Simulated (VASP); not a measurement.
# LiAsF6: single point with PBEsol

Crystal: LiAsF6.

```
Li As F
1.0
     2.44315    1.41055    4.32403
    -2.44315    1.41055    4.32403
     0.00000   -2.82110    4.32403
Li As F
1 1 6
Direct
  0.50000 0.50000 0.50000
  0.00000 0.00000 0.00000
  0.88810 0.64999 0.22923
  0.22923 0.88810 0.64999
  0.64999 0.22923 0.88810
  0.77077 0.11190 0.35001
  0.35001 0.77077 0.11190
  0.11190 0.35001 0.77077
```

The cell comes from a database or a generator and needn't be the stable form of this composition.

- Program: VASP 6.6.1
- Task: single point
- Functional: PBEsol
- Potentials or basis: VASP PAW PBE potentials, release 64 (Li_sv, As, F)
- Cutoff: 520 eV
- k mesh: 6 × 6 × 6
- Occupations: gaussian, width 0.1 eV
- Spin: no spin polarisation

```
Largest force          : 0.408 eV/Å
Band gap on the k mesh : 5.67 eV, indirect (least direct gap 5.69 eV)
```

Forces on the atoms (eV/Å):
```
Li   0.000  0.000  0.000
As   0.000  0.000  0.000
F    0.158 -0.295 -0.233
F    0.177  0.284 -0.233
F   -0.335  0.011 -0.233
F   -0.177 -0.284  0.233
F    0.335 -0.011  0.233
F   -0.158  0.295  0.233
```

Levels at points of the mesh, in eV from the valence-band top:
```tsv
k point	band 23	band 24	band 25	band 26	band 27	band 28
(0.00, 0.00, 0.00)	-0.39	-0.02	-0.02	5.67	11.42	11.54
(0.50, 0.00, 0.00)	-0.16	-0.08	-0.04	6.31	11.18	12.15
(0.50, 0.50, 0.00)	-0.20	-0.18	0.00	6.60	11.39	11.79
(0.50, 0.50, 0.50)	-0.44	-0.07	-0.07	6.39	10.82	12.62
```

Wall time 4.1 min on 1 thread of Intel(R) Xeon(R) Platinum 8488C (Sapphire Rapids), on a shared host, peak memory 0.29 GiB.

Caveat: the PAW data sets were made with another functional, which shifts forces and pressure a little. PBEsol gaps usually lie below the measured ones, often by a third to a half.
